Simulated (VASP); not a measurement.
# Sr2PtAu (Amm2) in VASP: further runs

Runs on Sr2PtAu. Level: PBEsol. Tasks: single point.

All numbers are computed with VASP 6.6.1; they aren't measurements. Logs are shortened: lines on timing, memory, paths and dates and some standing lists are left out, and cuts for length are marked.

### 1 The cell of the first run

Symmetry: Amm2, No. 38, orthorhombic system. Conventional cell: a = 4.619 Å, b = 4.265 Å, c = 11.335 Å, α = 90.00°, β = 90.00°, γ = 90.00°. Within 4.3 Å of Sr (site symmetry mm2) lie 4 Au at 3.23 Å and 3 Pt at 3.23 to 3.24 Å and 8 Sr at 3.92 to 4.27 Å. Sr (site symmetry mm2) has 3 Au at 3.22 to 3.25 Å and 4 Pt at 3.23 Å and 8 Sr at 3.92 to 4.27 Å within 4.3 Å. Pt (site symmetry mm2) has 2 Au at 2.86 Å and 7 Sr at 3.23 to 3.24 Å within 3.8 Å. Au (site symmetry mm2) has 2 Pt at 2.86 Å and 7 Sr at 3.22 to 3.25 Å within 3.8 Å.

### 2 Single point, PBEsol

The input, INCAR:

```
PREC = Accurate
ENCUT = 520
EDIFF = 1E-7
ISMEAR = 0
SIGMA = 0.1
LREAL = False
LASPH = True
NELM = 100
ALGO = Normal
ISIF = 2
LWAVE = False
LCHARG = False
GGA = PS
NBANDS = 28
```

The input, KPOINTS:

```
regular mesh
0
Gamma
  10 10 10
```

The input, POSCAR:

```
Sr2PtAu
1.0
    4.6185362100      0.0000000000      0.0000000000
    0.0000000000      2.1325695800      5.6673298400
    0.0000000000     -2.1325695800      5.6673298400
Sr Pt Au
2 1 1
Direct
    0.5000000000      0.8600254600      0.8600254600
    0.0000000000      0.1393073200      0.1393073200
    0.5000000000      0.5747524100      0.5747524100
    0.0000000000      0.4259158000      0.4259158000
```

Potentials or basis: VASP PAW PBE potentials, release 64 (Sr_sv, Pt, Au).

On the command line:

```console
$ cat potpaw_PBE.64/Sr_sv/POTCAR potpaw_PBE.64/Pt/POTCAR potpaw_PBE.64/Au/POTCAR > POTCAR
$ mpirun -np 1 vasp_std > vasp.out
```

OUTCAR:

```text
PREC = Accurate
   ENCUT = 520
   EDIFF = 1E-7
   ISMEAR = 0
   LREAL = False
   LASPH = True
   NELM = 100
   ISIF = 2
   GGA = PS

 ion  position               nearest neighbor table
   1  0.500  0.860  0.860-   4 3.23   4 3.23   4 3.23   4 3.23   3 3.23   3 3.24   3 3.24   2 3.92
                             2 3.92   2 4.02   2 4.02   2 4.02   2 4.02
   2  0.000  0.139  0.139-   4 3.22   4 3.22   3 3.23   3 3.23   3 3.23   3 3.23   4 3.25   1 3.92
                             1 3.92   1 4.02   1 4.02   1 4.02   1 4.02
   3  0.500  0.575  0.575-   4 2.86   4 2.86   2 3.23   2 3.23   2 3.23   2 3.23   1 3.23   1 3.24
                             1 3.24
   4  0.000  0.426  0.426-   3 2.86   3 2.86   2 3.22   2 3.22   1 3.23   1 3.23   1 3.23   1 3.23
                             2 3.25

  LATTYP: Found a base centered orthorhombic cell.
 ALAT       =     4.2651391600
 B/A-ratio  =     2.6575122768
 C/A-ratio  =     1.0828570972

  Lattice vectors:

 A1 = (   0.0000000000,   2.1325695800,  -5.6673298400)
 A2 = (   0.0000000000,   2.1325695800,   5.6673298400)
 A3 = (   4.6185362100,   0.0000000000,   0.0000000000)

Analysis of symmetry for initial positions (statically):
=====================================================================
 Subroutine PRICEL returns:
 Original cell was already a primitive cell.

 Routine SETGRP: Setting up the symmetry group for a
 base centered orthorhombic supercell.

 Subroutine GETGRP returns: Found  4 space group operations
 (whereof  4 operations were pure point group operations)
 out of a pool of  8 trial point group operations.

The static configuration has the point symmetry C_2v.

Analysis of symmetry for dynamics (positions and initial velocities):
=====================================================================
 Subroutine PRICEL returns:
 Original cell was already a primitive cell.

 Routine SETGRP: Setting up the symmetry group for a
 base centered orthorhombic supercell.

 Subroutine GETGRP returns: Found  4 space group operations
 (whereof  4 operations were pure point group operations)
 out of a pool of  8 trial point group operations.

The dynamic configuration has the point symmetry C_2v.

 Subroutine INISYM returns: Found  4 space group operations
 (whereof  4 operations are pure point group operations),
 and found     1 'primitive' translations

----------------------------------------------------------------------------------------

                                     Primitive cell

  volume of cell :     111.6390

  direct lattice vectors                    reciprocal lattice vectors
     4.618536210  0.000000000  0.000000000     0.216518818  0.000000000  0.000000000
     0.000000000  2.132569580  5.667329840     0.000000000  0.234458938  0.088224969
     0.000000000 -2.132569580  5.667329840     0.000000000 -0.234458938  0.088224969

  length of vectors
     4.618536210  6.055285338  6.055285338     0.216518818  0.250508760  0.250508760

  position of ions in fractional coordinates (direct lattice)
     0.500000000  0.860025460  0.860025460
     0.000000000  0.139307320  0.139307320
     0.500000000  0.574752410  0.574752410
     0.000000000  0.425915800  0.425915800

  ion indices of the primitive-cell ions
   primitive index   ion index
                 1           1
                 2           2
                 3           3
                 4           4

----------------------------------------------------------------------------------------

 KPOINTS: regular mesh

Automatic generation of k-mesh.
 Grid dimensions read from file:
 generate k-points for:   10   10   10

 Generating k-lattice:

  Cartesian coordinates                     Fractional coordinates (reciprocal lattice)
     0.021651882  0.000000000  0.000000000     0.100000000  0.000000000  0.000000000
     0.000000000  0.023445894  0.008822497     0.000000000  0.100000000 -0.000000000
     0.000000000 -0.023445894  0.008822497     0.000000000 -0.000000000  0.100000000

  Length of vectors
     0.021651882  0.025050876  0.025050876

  Shift w.r.t. Gamma in fractional coordinates (k-lattice)
     0.000000000  0.000000000  0.000000000

 Subroutine IBZKPT returns following result:
 ===========================================

 Found    186 irreducible k-points:

 Following reciprocal coordinates:
            Coordinates               Weight
  0.000000  0.000000  0.000000      1.000000
  0.100000  0.000000  0.000000      2.000000
  0.200000  0.000000  0.000000      2.000000
  0.300000  0.000000  0.000000      2.000000
  0.400000  0.000000  0.000000      2.000000
  0.500000  0.000000  0.000000      1.000000
[... 16 lines left out ...]
  0.400000  0.300000 -0.000000      8.000000
  0.500000  0.300000 -0.000000      4.000000
 [... further k-points ...]
   k-points           NKPTS =    186   k-points in BZ     NKDIM =    186   number of bands    NBANDS=     28
   number of dos      NEDOS =    301   number of ions     NIONS =      4
   total plane-waves  NPLWV =  82944
   dimension x,y,z NGX =    36 NGY =   48 NGZ =   48
   dimension x,y,z NGXF=    72 NGYF=   96 NGZF=   96
   ions per type =               2   1   1
   NGX,Y,Z   is equivalent  to a cutoff of  12.96, 13.18, 13.18 a.u.
   NGXF,Y,Z  is equivalent  to a cutoff of  25.92, 26.36, 26.36 a.u.
 SYSTEM =  unknown system
   PREC   = accura    normal or accurate (medium, high low for compatibility)
   ISTART =      0    job   : 0-new  1-cont  2-samecut
   ICHARG =      2    charge: 1-file 2-atom 10-const
   ISPIN  =      1    spin polarized calculation?
   LNONCOLLINEAR =      F non collinear calculations
   LSORBIT =      F    spin-orbit coupling
   LASPH  =      T    aspherical Exc in radial PAW
   ENCUT  =  520.0 eV  38.22 Ry    6.18 a.u.   8.59 11.26 11.26*2*pi/ulx,y,z
   NELM   =    100;   NELMIN=  2; NELMDL= -5     # of ELM steps
   EDIFF  = 0.1E-06   stopping-criterion for ELM
   LREAL  =      F    real-space projection
   EDIFFG = 0.1E-05   stopping-criterion for IOM
   NSW    =      0    number of steps for IOM
   IBRION =     -1    ionic relax: 0-MD 1-quasi-New 2-CG
   NFREE  =      0    steps in history (QN), initial steepest desc. (CG)
   ISIF   =      2    stress and relaxation
   ISYM   =      2    0-nonsym 1-usesym 2-fastsym
   POTIM  = 0.5000    time-step for ionic-motion
   TEBEG  =    0.0;   TEEND  =   0.0 temperature during run
   PSTRESS=    0.0 pullay stress
   NELECT =      41.0000    total number of electrons
   NUPDOWN=      -1.0000    fix difference up-down
   EMIN   =  10.00;   EMAX   =-10.00  energy-range for DOS
   EFERMI =   0.00;   METHOD = LEGACY
   ISMEAR =     0;   SIGMA  =   0.10  broadening in eV -4-tet -1-fermi 0-gaus
   EFERMI_NEDOS =   21; number of points for ismear=-14 and -15
   IALGO  =     38    algorithm
   IMIX   =      4    mixing-type and parameters
     AMIX     =   0.40;   BMIX     =  1.00
     AMIX_MAG =   1.60;   BMIX_MAG =  1.00
  volume/ion in A,a.u.               =      27.91       188.34
  Fermi-wavevector in a.u.,A,eV,Ry     =   1.172368  2.215455 18.700495  1.374448
  Thomas-Fermi vector in A             =   2.308798
   LORBIT       =      0    0 simple, 1 ext, 2 COOP (PROOUT), +10 PAW based schemes
   GGA     = PS    functional components
   LHFCALC =     F    Hartree Fock is set to
   AEXX    =    0.0000 exact exchange contribution
   IVDW    =     0    specifies the selected vdW correction
   LEPSILON=     F    determine dielectric tensor
   LRPA    =     F    only Hartree local field effects (RPA)
 non-spin polarized calculation
 Gauss-broadening in eV      SIGMA  =   0.10
  energy-cutoff  :      520.00
  volume of cell :      111.64
 maximum number of plane-waves:      3034
 NGX is ok and might be reduce to    36
   NGX = 17   NGY = 23   NGZ = 23

 number of electron      40.9999998 magnetization

 Free energy of the ion-electron system (eV)
  ---------------------------------------------------
  ext. energy  EPLUGINS =         0.00000000
  ---------------------------------------------------
  free energy    TOTEN  =       -17.48790730 eV

  energy without entropy =      -17.48108211  energy(sigma->0) =      -17.48449471

 E-fermi :   4.3656     XC(G=0):  -9.8752

 val. band max:        4.3649909216   @ k =   0.5000   0.4000   0.2000
 cond. band min:       4.3670681739   @ k =   0.0000  -0.4000   0.3000
 fundamental gap:      0.0020772523
 Fermi energy:         4.3656272704

 k-point     1 :       0.0000    0.0000    0.0000
  band No.  band energies     occupation
      1     -30.9657      2.00000
      2     -30.8592      2.00000
      3     -13.1776      2.00000
      4     -13.0972      2.00000
      5     -12.9937      2.00000
      6     -12.8691      2.00000
[... 20 lines left out ...]
     27       7.7882      0.00000
     28       9.2605      0.00000

 k-point     2 :       0.1000    0.0000    0.0000
  band No.  band energies     occupation
      1     -30.9651      2.00000
      2     -30.8593      2.00000
      3     -13.1696      2.00000
      4     -13.1012      2.00000
      5     -12.9934      2.00000
      6     -12.8764      2.00000
[... 20 lines left out ...]
     27       7.7864      0.00000
     28       9.5020      0.00000

 k-point     3 :       0.2000    0.0000    0.0000
  band No.  band energies     occupation
      1     -30.9636      2.00000
      2     -30.8597      2.00000
      3     -13.1466      2.00000
      4     -13.1113      2.00000
      5     -12.9925      2.00000
      6     -12.9009      2.00000
[... 20 lines left out ...]
     27       8.0490      0.00000
     28       9.8153      0.00000

 k-point     4 :       0.3000    0.0000    0.0000
  band No.  band energies     occupation
      1     -30.9617      2.00000
      2     -30.8602      2.00000
      3     -13.1227      2.00000
      4     -13.1111      2.00000
      5     -12.9913      2.00000
      6     -12.9370      2.00000
[... 578 lines left out ...]
     27       9.3172      0.00000
     28       9.7244      0.00000

 k-point    23 :       0.4000    0.3000   -0.0000
  band No.  band energies     occupation
      1     -30.9564      2.00000
      2     -30.8574      2.00000
      3     -13.1526      2.00000
      4     -13.0995      2.00000
      5     -13.0550      2.00000
      6     -12.9712      2.00000
[... 20 lines left out ...]
     27       9.4216      0.00000
     28       9.7569      0.00000

 k-point    24 :       0.5000    0.3000   -0.0000
  band No.  band energies     occupation
      1     -30.9561      2.00000
      2     -30.8574      2.00000
      3     -13.1548      2.00000
      4     -13.1045      2.00000
      5     -13.0376      2.00000
      6     -12.9873      2.00000
[... 20 lines left out ...]
     27       9.4490      0.00000
     28       9.7163      0.00000

 [... further k-points ...]

------------------------ aborting loop because EDIFF is reached ----------------------------------------

  FORCE on cell =-STRESS in cart. coord.  units (eV):
  Direction    XX          YY          ZZ          XY          YZ          ZX
  --------------------------------------------------------------------------------------
  -------------------------------------------------------------------------------------
  Total       -1.6062443     -1.2449771     -1.2262641      0.0000000      0.0000000      0.0000000
  in kB      -23.0518692    -17.8671755    -17.5986167      0.0000000      0.0000000      0.0000000
  external PRESSURE =     -19.5058871 kB  Pullay stress =       0.0000000 kB

 VOLUME and BASIS-vectors are now :
 -----------------------------------------------------------------------------
  energy-cutoff  :      520.00
  volume of cell :      111.64
      direct lattice vectors                 reciprocal lattice vectors
     4.618536210  0.000000000  0.000000000     0.216518818  0.000000000  0.000000000
     0.000000000  2.132569580  5.667329840     0.000000000  0.234458938  0.088224969
     0.000000000 -2.132569580  5.667329840     0.000000000 -0.234458938  0.088224969

 POSITION                                       TOTAL-FORCE (eV/Angst)
 -----------------------------------------------------------------------------------
      2.30927      0.00000      9.74810         0.000000      0.000000      0.059940
      0.00000      0.00000      1.57900         0.000000      0.000000     -0.066678
      2.30927      0.00000      6.51462         0.000000      0.000000     -0.139727
      0.00000      0.00000      4.82761         0.000000      0.000000      0.146465
 -----------------------------------------------------------------------------------
    total drift:                                0.000000     -0.000000      0.000264

  FREE ENERGIE OF THE ION-ELECTRON SYSTEM (eV)
  ---------------------------------------------------
  free  energy   TOTEN  =       -17.4879073016 eV

  energy  without entropy=      -17.4810821147  energy(sigma->0) =      -17.48449471
```

It took 5.5 min on 1 thread of Intel Xeon 6975P-C (Granite Rapids), shared host; peak memory 0.73 GiB.

What came out:

* Free energy: -17.4879 eV
* Pressure: -2.0 GPa
* Largest force: 0.146 eV/Å
* Band gap on the k mesh: zero (an odd number of electrons rules out a gap without spin polarisation)

Forces in eV/Å, atoms in the order of the input:
```
Sr   0.000  0.000  0.060
Sr   0.000  0.000 -0.067
Pt   0.000  0.000 -0.140
Au   0.000  0.000  0.146
```

Stress tensor (GPa, compression positive):
```
-2.31  0.00  0.00
 0.00 -1.79  0.00
 0.00  0.00 -1.76
```

Caveat: the PAW data sets were made with another functional, which shifts forces and pressure a little; spin-orbit coupling is left out, which moves the levels of the heavy elements.

### 3 Single point, PBEsol

The input, INCAR:

```
SYSTEM = Sr2PtAu
  PREC = Accurate
  ENCUT = 520
  EDIFF = 1E-6
  ISMEAR = 0
  SIGMA = 0.1
  LREAL = .False.
  LASPH = .True.
  NELM = 100
  ALGO = Normal
  ISIF = 2
  LWAVE = .False.
  LCHARG = .False.
  GGA = PS
  NBANDS = 28
```

The input, KPOINTS:

```
Automatic mesh
0
Gamma
  4 4 4
  0 0 0
```

POSCAR is that of step 2.

Potentials or basis: VASP PAW PBE potentials, release 64 (Sr_sv, Pt, Au).

On the command line:

```console
$ cat potpaw_PBE.64/Sr_sv/POTCAR potpaw_PBE.64/Pt/POTCAR potpaw_PBE.64/Au/POTCAR > POTCAR
$ mpirun -np 1 vasp_std > vasp.out
```

Wall time 42 s (1 thread of Intel Xeon 6975P-C (Granite Rapids), shared host); peak memory 0.3 GiB.

Results (log left out):

```yaml
Free_energy: -17.4214 eV
Pressure: -1.8 GPa
Largest_force: 0.103 eV/Å
Band_gap_on_the_k_mesh: zero (an odd number of electrons rules out a gap without spin polarisation)
```

Forces on the atoms (eV/Å):
```
Sr   0.000  0.000  0.026
Sr   0.000  0.000  0.001
Pt   0.000  0.000 -0.103
Au   0.000  0.000  0.077
```

Stress tensor (GPa, compression positive):
```
-1.48  0.00  0.00
 0.00 -2.46  0.00
 0.00  0.00 -1.49
```

Levels at points of the mesh, in eV from the Fermi level:
| k point | band 17 | band 18 | band 19 | band 20 | band 21 | band 22 | band 23 | band 24 |
| --- | --- | --- | --- | --- | --- | --- | --- | --- |
| (0.00, 0.00, 0.00) | -2.20 | -2.11 | -1.93 | -1.42 | 0.94 | 2.23 | 2.47 | 2.61 |
| (0.50, 0.00, 0.00) | -2.07 | -2.00 | -1.94 | -1.62 | 0.94 | 1.13 | 1.96 | 2.03 |
| (0.00, 0.50, 0.00) | -2.04 | -2.01 | -1.99 | -1.67 | -0.24 | 0.21 | 1.05 | 1.69 |
| (0.50, 0.50, 0.00) | -2.21 | -1.88 | -1.65 | -1.45 | 0.42 | 0.62 | 1.18 | 1.45 |
| (0.00, 0.50, 0.50) | -2.24 | -2.17 | -2.00 | -1.94 | 1.63 | 1.90 | 2.10 | 3.25 |
| (0.50, 0.50, 0.50) | -2.15 | -2.06 | -1.96 | -1.86 | -0.59 | -0.57 | 2.73 | 3.08 |

Caveat: the k points lie up to 0.39 Å⁻¹ apart, too coarse for converged energies and pressures of a metal; the PAW data sets were made with another functional, which shifts forces and pressure a little; spin-orbit coupling is left out, which moves the levels of the heavy elements.

The gap in the log of VASP goes by the Fermi energy; the results here count the filled bands.